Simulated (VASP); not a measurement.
# SiO₂: restarted molecular dynamics, by restart from

SiO₂, R32 (no. 155), 9 atoms in the cell. PBE, molecular dynamics; PAW potentials Si, O (PBE set).

| Restart from | Temperature at the end (K) | The same without a restart (K) | Potential energy at the end (eV/atom) | The same without a restart (eV/atom) | Change of the conserved energy from the last step before the restart to the first after it (meV/atom) | Time (s) |
|---|---|---|---|---|---|---|
| CONTCAR with velocities, WAVECAR read | 1099.0 | 1099.0 | -7.73077 | -7.73077 | 0.073 | 142 |
| CONTCAR with velocities, no WAVECAR | 1099.0 | 1099.0 | -7.73076 | -7.73077 | 0.073 | 146 |

Limits: 60 fs of 9 atoms are too short for converged averages; the cell is only 5.2 Å across, so each atom moves in step with near copies of itself.

## Input of the first row

INCAR.step1:
```
ALGO = Normal ; EDIFF = 1E-6
ENCUT = 400 ; GGA = PE
IBRION = 0 ; ISIF = 2
ISMEAR = 0 ; ISYM = 0
KPAR = 2 ; LASPH = True
LCHARG = False ; LREAL = Auto
LWAVE = True ; MDALGO = 4
NELM = 60 ; NELMIN = 4
NHC_NCHAINS = 3 ; NHC_PERIOD = 30
NSW = 30 ; POTIM = 1.0
PREC = Normal ; RANDOM_SEED = 247959 0 0
SIGMA = 0.05 ; TEBEG = 1600
```

INCAR.step2, as INCAR.step1 but for:
```
- LWAVE = True
+ LWAVE = False
```

KPOINTS:
```
k-points
0
Monkhorst-Pack
  2 2 2
```

POSCAR.step1:
```
SiO2
1.0
    3.9755720963      2.2952976200      2.6165425814
   -3.9755720963      2.2952976200      2.6165425814
    0.0000000000     -4.5905952400      2.6165425814
Si O
3 6
Direct
    0.2843290800      0.5000000000      0.7156709200
    0.5000000000      0.7156709200      0.2843290800
    0.7156709200      0.2843290800      0.5000000000
    0.3335183350      0.6664816650      0.0000000000
    0.6664816650      0.0000000000      0.3335183350
    0.0000000000      0.3335183350      0.6664816650
    0.6905117700      0.5000000000      0.3094882300
    0.5000000000      0.3094882300      0.6905117700
    0.3094882300      0.6905117700      0.5000000000
```

Commands (each step's output is kept before the next begins):
```
cat potpaw_PBE.64/Si/POTCAR potpaw_PBE.64/O/POTCAR > POTCAR
cp INCAR.step1 INCAR
cp POSCAR.step1 POSCAR
mpirun -np 2 vasp_std > vasp.out
cp CONTCAR POSCAR
cp INCAR.step2 INCAR
mpirun -np 2 vasp_std > vasp.out
```

Changes of the last row against the first:
```
(step 1)
- LWAVE = True
+ LWAVE = False
```

VASP 6.6.1 took 142 s on 2 cores (AMD EPYC 7R13 (Zen 3)), a shared host.
